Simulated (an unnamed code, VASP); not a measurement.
## Ac (Actinium): VASP beside the unnamed code

Aim: how closely do two programs agree when they are given the same cell, functional and k mesh? The cell is taken from a series of runs on this material, whose earlier steps may have relaxed, scaled, displaced or heated it; both programs get it as it stands.

Calculated with the unnamed code; plane waves, with VASP 6.6.1 beside it; single point at PBE.

## 1. The structure

Symmetry: Fm-3m, No. 225, cubic system. The conventional cell has a = 5.311 Å, b = 5.311 Å, c = 5.311 Å, α = 90.00°, β = 90.00°, γ = 90.00°. Nearest to Ac lie 12 Ac at 3.76 Å.

## 2. The unnamed code: single point, PBE

The unnamed code runs on its default PAW (the set named soft_2) files.

With cell and atoms fixed, the geometry can't cause a difference; cores, projectors, grids and the points listed under the comparison can.

The input, input.yaml:

```yaml
crystal:
  lattice:
    - [0.0, 2.6555, 2.6555]
    - [2.6555, 0.0, 2.6555]
    - [2.6555, 2.6555, 0.0]
  atoms:
    - { symbol: Ac, position: [0.0, 0.0, 0.0] }
hamiltonian:
  xc: pbe
  pseudopotentials: { kind: paw }
kpoints:
  mp_grid: { grid: [16, 16, 16] }
scf:
  occupations: { method: methfessel_paxton, width: 0.15 }
  n_extra_bands: 4
output:
  forces: true
  stress: true
  eigenvalues: true
```

The run is started by

```bash
> dft run input.yaml --threads 2 --pin off --max-ram 4608MiB --backend cpu --events-out ev --progress --plain --runs-dir out
```

Numbers of over 12 decimals in the logs are rounded to 6 here.

The log of the run:

```text
scf.n_extra_bands = 4 over 11 filled bands (N_el = 21.0): the run solves 15 bands
Engine: dft, aarch64-unknown-linux-gnu
Pseudopotentials: kind: paw
Pseudopotential: Ac, paw, valence charge 21, recommended cutoff 590 eV (normal), Ac.paw
Functional definition: PBE
  parameter kappa = 0.804
  parameter beta = 0.066725
  exchange = pbe_x(kappa = kappa, mu = beta*pi^2/3)
  correlation = pbe_c(beta = beta)
Crystal: 1 atoms, lattice volume = 37.451 Å³
Basis set: ecut = 590 eV, 1243 PW (Γ), exchange–correlation on 72×72×72 points (8 copies of the dense FFT grid, shifted against one another)
Bands: 15, of which v1, the nominal top of the filled ones, is band 11 counted from 1 (10 counted from 0)
Symmetry: 48 space group operations
Space group: Fm-3m (ITA 225), of the structure as read, at distance tolerance 3.3e-5 Å
k-points: 145 of 4096
Non-local potential: Ac, projectors of the file, l = 0: 3, l = 1: 3, l = 2: 3, l = 3: 3
PAW form: soft (Blöchl's): semilocal exchange-correlation on the pseudo side does not see the compensation charge
PAW one-centre angular grid: Ac, 590 points (default); XC on 64 Gauss nodes
Initial density: superposition of atomic densities (chi_scale 0.1, normalization cell)
Initial wavefunctions: pseudopotential atomic-orbital guess
Functional: x = pbe(κ = 0.804, μ = 0.219515), c = pbe(β = 0.066725)
SCF iter   1: F=—  HF=-16034.481108 eV  |F-HF|=—  |Δ(HF+E_count)|=         —  Δρ=1.22e-2  dr2=8.05e-2  ethr=3.10e-3  ⟨swp⟩=7.8  Hψ=14323  notcnv=0
preconditioner: auto → Kerker (q_TF=auto, 2.478 Å⁻¹)  [metal: Δε(μ)=0.061 eV  Ē_g=13.127 eV  σ=0.150 eV  W_gap=0.33  n_scr=14 (ndim 8)  ℏωp=18.2 eV  f_vac=0.000  D(μ)=1.68/eV (n_scr^D=14)]
SCF iter   2: F=—  HF=-16034.459954 eV  |F-HF|=—  |Δ(HF+E_count)|=   2.12e-2  S|Δr|=    0.00e0  Δρ=7.60e-3  dr2=3.28e-2  ethr=3.83e-4  ⟨swp⟩=2.0  Hψ=3813  notcnv=0  defer=17
SCF iter   3: F=—  HF=-16034.446021 eV  |F-HF|=—  |Δ(HF+E_count)|=   1.39e-2  S|Δr|=    0.00e0  Δρ=1.35e-3  dr2=4.94e-4  ethr=1.56e-4  ⟨swp⟩=2.0  Hψ=3540  notcnv=0  defer=17
SCF iter   4: F=—  HF=-16034.446013 eV  |F-HF|=—  |Δ(HF+E_count)|=   8.59e-6  S|Δr|=    0.00e0  Δρ=3.41e-4  dr2=2.22e-5  ethr=2.35e-6  ⟨swp⟩=2.4  Hψ=3381  notcnv=0  defer=17
SCF iter   5: F=—  HF=-16034.446019 eV  |F-HF|=—  |Δ(HF+E_count)|=   6.60e-6  S|Δr|=    0.00e0  Δρ=7.05e-5  dr2=9.70e-7  ethr=1.06e-7  ⟨swp⟩=3.0  Hψ=4022  notcnv=0  defer=17
SCF iter   6: F=-16034.446019 eV  HF=-16034.446019 eV  |F-HF|=1.21e-8  |Δ(HF+E_count)|=   2.68e-7  S|Δr|=    0.00e0  Δρ=1.24e-5  dr2=2.02e-8  ethr=4.76e-10  ⟨swp⟩=9.2  Hψ=14059  notcnv=0
SCF 1 converged in 6 iterations: F = -16034.446019 eV  dr2 = 2.02e-8
  greatest PAW one-centre occupation: 0.994 electrons in one spin orbital (limit 2), on the Ac atom at site 0 (counted from 0), in its partial waves of l = 2
SCF converged after 6 iterations
Stability not checked: this state was not tested for a lower state beside it, because cold or Methfessel-Paxton smearing, or corrected tetrahedra, fill the levels in a way that the test cannot read (fill_not_monotonic; see scf.lower_state_search)
Free energy (F): -16034.446019 eV
Harris-Foulkes:  -16034.446019 eV  (|F-HF|=1.21e-8)
Internal energy: -16034.446216 eV  (E = F + TS)
E sigma→0 (E₀):  -16034.446068 eV
Entropy (-TS):   0.000197 eV (0.197 meV/atom)
Fermi energy:    15.492152 eV
--- Per-component energies (eV) ---
  E_band       = -582.251852
  E_kinetic    = 398.649976
  E_local      = -3155.662994  (includes V_loc(G=0)·N_el)
  E_nonlocal   = 631.353594
  E_hartree    = 1102.138502
  E_xc         = -618.622436
  E_vxc        = -223.571362  (∫ρ·V_xc dr)
  E_paw        = -11651.295251  (= ΣΔE_a)
  E_vpaw       = -437.295497  (= ΣTr[D̂ρ^β])
  E_aug_tail   = 0.000799  (compensation charges beyond the density's cutoff)
  E_ewald      = -2741.008407
  E_smearing   = 0.000197  (= −TS)
  E_closure    = 0.000000  (closes the sum)
  Σ components = -16034.446019   (vs F -16034.446019, Δ=0.00e0)
--- Forces (eV/Å), atoms counted from 1 ---
  atom   1  Ac    -0.00000000    -0.00000000     0.00000000
  max |Σ_I F_I| component: 8.55e-31 eV/Å
--- Stress (GPa, compression-positive) ---
        6.267171       0.000000       0.000000
        0.000000       6.267171       0.000000
        0.000000      -0.000000       6.267171
  P = ⅓ Tr σ = 6.2672 GPa (62.672 kbar)
--- Band table (eV; the first three rows and the last of 145) ---
  k-point 0: bands = [... 7 lower, 1.4151, 1.4151, 11.2096, 17.1834, 17.1834, 17.1834, 17.8874, 19.5977]
  k-point 1: bands = [... 7 lower, 1.4040, 1.4040, 11.3748, 16.8001, 17.2290, 17.2290, 18.3336, 19.3916]
  k-point 2: bands = [... 7 lower, 1.3723, 1.3723, 11.8191, 16.3315, 17.3391, 17.3391, 18.8665, 19.0705]
  k-point 144: bands = [... 7 lower, -0.0399, 0.5595, 14.5793, 16.1814, 16.1814, 17.1922, 20.1364, 20.1364]
```

Wall time 6.8 s (2 threads of Arm Neoverse N1, shared host); peak memory 0.43 GiB.

The run ends at a pressure of 6.27 GPa.

## 3. VASP: single point, PBE

The same cell, functional, mesh and smearing now go to VASP, with its own data sets and cutoff.

Lines of VASP's logs that name or quote its potential files are left out.

The input, INCAR:

```
SYSTEM = Ac
PREC = Accurate
ENCUT = 400
EDIFF = 1E-06
NELM = 100
ISMEAR = 1
SIGMA = 0.15
LREAL = .FALSE.
ALGO = Normal
GGA = PE
NBANDS = 11
LASPH = .TRUE.
LORBIT = 11
LWAVE = .FALSE.
LCHARG = .FALSE.
KPAR = 2
ISIF = 2
```

The input, POSCAR:

```
Ac
1.0
    0.0000000000      2.6555000000      2.6555000000
    2.6555000000      0.0000000000      2.6555000000
    2.6555000000      2.6555000000      0.0000000000
Ac
1
Direct
    0.0000000000      0.0000000000      0.0000000000
```

The input, KPOINTS:

```
Automatic mesh
0
Gamma
16 16 16
0 0 0
```

The projector-augmented-wave data sets are Ac (PBE family, release 64).

The run is started by

```bash
> mpirun -np 2 vasp_std
```

The log of the run:

```text
[banner, memory and clock lines left out]
running    2 mpi-ranks, on    1 nodes
 distrk:  each k-point on    1 cores,    2 groups
 distr:  one band on    1 cores,    1 groups

 POSCAR found type information on POSCAR Ac
 POSCAR found :  1 types and       1 ions
 LDA part: xc-table for (Slater+PW92), standard interpolation
 POSCAR, INCAR and KPOINTS ok, starting setup
 FFT: planning ... GRIDC
 FFT: planning ... GRID_SOFT
 FFT: planning ... GRID
 WAVECAR not read
 entering main loop
       N       E                     dE             d eps       ncg     rms          rms(c)
DAV:   1     0.788409216131E+02    0.78841E+02   -0.37378E+03  3190   0.700E+02
DAV:   2     0.194592737302E+01   -0.76895E+02   -0.75260E+02  3598   0.204E+02
DAV:   3    -0.380175869415E+01   -0.57477E+01   -0.56565E+01  5532   0.586E+01
DAV:   4    -0.396523679781E+01   -0.16348E+00   -0.16289E+00  5019   0.975E+00
DAV:   5    -0.397216026819E+01   -0.69235E-02   -0.69202E-02  4764   0.152E+00    0.837E+00
DAV:   6    -0.393086992860E+01    0.41290E-01   -0.40759E-02  5106   0.121E+00    0.502E+00
DAV:   7    -0.391045209958E+01    0.20418E-01   -0.55715E-02  4998   0.134E+00    0.298E-01
DAV:   8    -0.391037371246E+01    0.78387E-04   -0.35591E-03  4204   0.469E-01    0.227E-02
DAV:   9    -0.391039239947E+01   -0.18687E-04   -0.15816E-04  5365   0.104E-01    0.901E-03
DAV:  10    -0.391038738332E+01    0.50161E-05   -0.21518E-05  5041   0.308E-02    0.527E-03
DAV:  11    -0.391038822956E+01   -0.84623E-06   -0.21114E-06  4010   0.112E-02
   1 F= -.39103882E+01 E0= -.39105041E+01  d E =0.347511E-03
```

OUTCAR, selected parts (step 3):

```text
ion  position               nearest neighbor table
   1  0.000  0.000  0.000-

  LATTYP: Found a face centered cubic cell.
 ALAT       =     5.3110000000

 Subroutine GETGRP returns: Found 48 space group operations
 (whereof 48 operations were pure point group operations)

The static configuration has the point symmetry O_h .

 Found    145 irreducible k-points:

   k-points           NKPTS =    145   k-points in BZ     NKDIM =    145   number of bands    NBANDS=     11

   dimension x,y,z NGX =    24 NGY =   24 NGZ =   24
   dimension x,y,z NGXF=    48 NGYF=   48 NGZF=   48

   ENCUT  =  400.0 eV  29.40 Ry    5.42 a.u.   6.12  6.12  6.12*2*pi/ulx,y,z

   NELECT =      11.0000    total number of electrons

 k-points in reciprocal lattice and weights: Automatic mesh
   0.00000000  0.00000000  0.00000000       0.000
   0.06250000  0.00000000  0.00000000       0.002
   0.12500000  0.00000000  0.00000000       0.002
   0.18750000  0.00000000  0.00000000       0.002
   0.25000000  0.00000000  0.00000000       0.002
   0.31250000  0.00000000  0.00000000       0.002
   0.37500000  0.00000000  0.00000000       0.002
   0.43750000  0.00000000  0.00000000       0.002
   0.50000000  0.00000000  0.00000000       0.001
[...]
-0.31250000  0.50000000  0.18750000       0.003
  -0.25000000  0.50000000  0.25000000       0.001

 average (electrostatic) potential at core
       1 -69.8343

 E-fermi :   7.6702

 k-point     1 :       0.0000    0.0000    0.0000
  band No.  band energies     occupation
      1     -27.6656      2.00000
      2      -6.4299      2.00000
      3      -6.4299      2.00000
      4      -6.4299      2.00000
      5       3.3892      2.00000
      6       9.3671     -0.00000
      7       9.3671     -0.00000
      8       9.3671     -0.00000
      9      10.1110     -0.00000
     10      11.8328      0.00000
    ...

 k-point     2 :       0.0625    0.0000    0.0000
  band No.  band energies     occupation
      1     -27.6583      2.00000
      2      -6.5355      2.00000
      3      -6.4410      2.00000
      4      -6.4410      2.00000
      5       3.5537      2.00000
      6       8.9901     -0.00000
      7       9.4129     -0.00000
      8       9.4129     -0.00000
      9      10.5510     -0.00000
     10      11.6117      0.00000
    ...

 k-point     3 :       0.1250    0.0000    0.0000
  band No.  band energies     occupation
      1     -27.6373      2.00000
      2      -6.8212      2.00000
      3      -6.4725      2.00000
      4      -6.4725      2.00000
      5       3.9960      2.00000
      6       8.5202     -0.00000
      7       9.5234     -0.00000
      8       9.5234     -0.00000
      9      11.0869      0.00000
     10      11.2796      0.00000
    ...

  Total        1.4683760      1.4683760      1.4683760      0.0000000      0.0000000      0.0000000
  in kB       62.8172534     62.8172534     62.8172534      0.0000000      0.0000000      0.0000000
  external PRESSURE =      62.8172534 kB  Pullay stress =       0.0000000 kB

  energy-cutoff  :      400.00
  volume of cell :       37.45
      direct lattice vectors                 reciprocal lattice vectors
     0.000000000  2.655500000  2.655500000    -0.188288458  0.188288458  0.188288458
     2.655500000  0.000000000  2.655500000     0.188288458 -0.188288458  0.188288458
     2.655500000  2.655500000  0.000000000     0.188288458  0.188288458 -0.188288458

 POSITION                                       TOTAL-FORCE (eV/Angst)
 -----------------------------------------------------------------------------------
      0.00000      0.00000      0.00000         0.000000      0.000000      0.000000
 -----------------------------------------------------------------------------------
    total drift:                               -0.000000      0.000000      0.000000

  FREE ENERGIE OF THE ION-ELECTRON SYSTEM (eV)
  ---------------------------------------------------
  free  energy   TOTEN  =        -3.9103882296 eV

  energy  without entropy=       -3.9107357405  energy(sigma->0) =       -3.91050407

 total charge
# of ion       s       p       d       f       tot
--------------------------------------------------
    1        2.138   5.424   0.809   0.061   8.432

[... 3 further parts left out ...]
```

The run ends at a pressure of 6.28 GPa.

## 4. Differences

Known differences besides the potentials themselves: the data sets hold 21 valence electrons in the unnamed code (default PAW (the set named soft_2) files) and 11 in VASP; the cutoff is 590 eV in the unnamed code and 400 eV in VASP. Total energies have different zeros and are not compared.

Compared:

```
      quantity  unnamed  VASP  difference
pressure (GPa)    6.27  6.28       -0.01
```

The unnamed code's pressure holds a Pulay correction of 0.01 GPa; VASP's holds none.

## 5. Results

| Item | Value |
| --- | --- |
| difference in pressure (single point, PBE) | -0.015 GPa |

The difference in pressure is -0.015 GPa (single point, PBE), within the 1 GPa picked in this series as the mark of a large difference. Such differences can come from data sets, numerical settings and the points named under the comparisons, not from the functional's error against experiment.

[Lines on the potential files, build, host, timing and source positions are cut from VASP's logs without a mark.]

[Logs are printed without paths, hosts, clocks, repeated set-up lines and the standing remarks that a program may print on its own settings, such as how far it seeks lower states.]

[Hosts, paths, dates, database ids (printed as entryN), source tags and the programs' standing remarks are cut or masked in the printed files.]
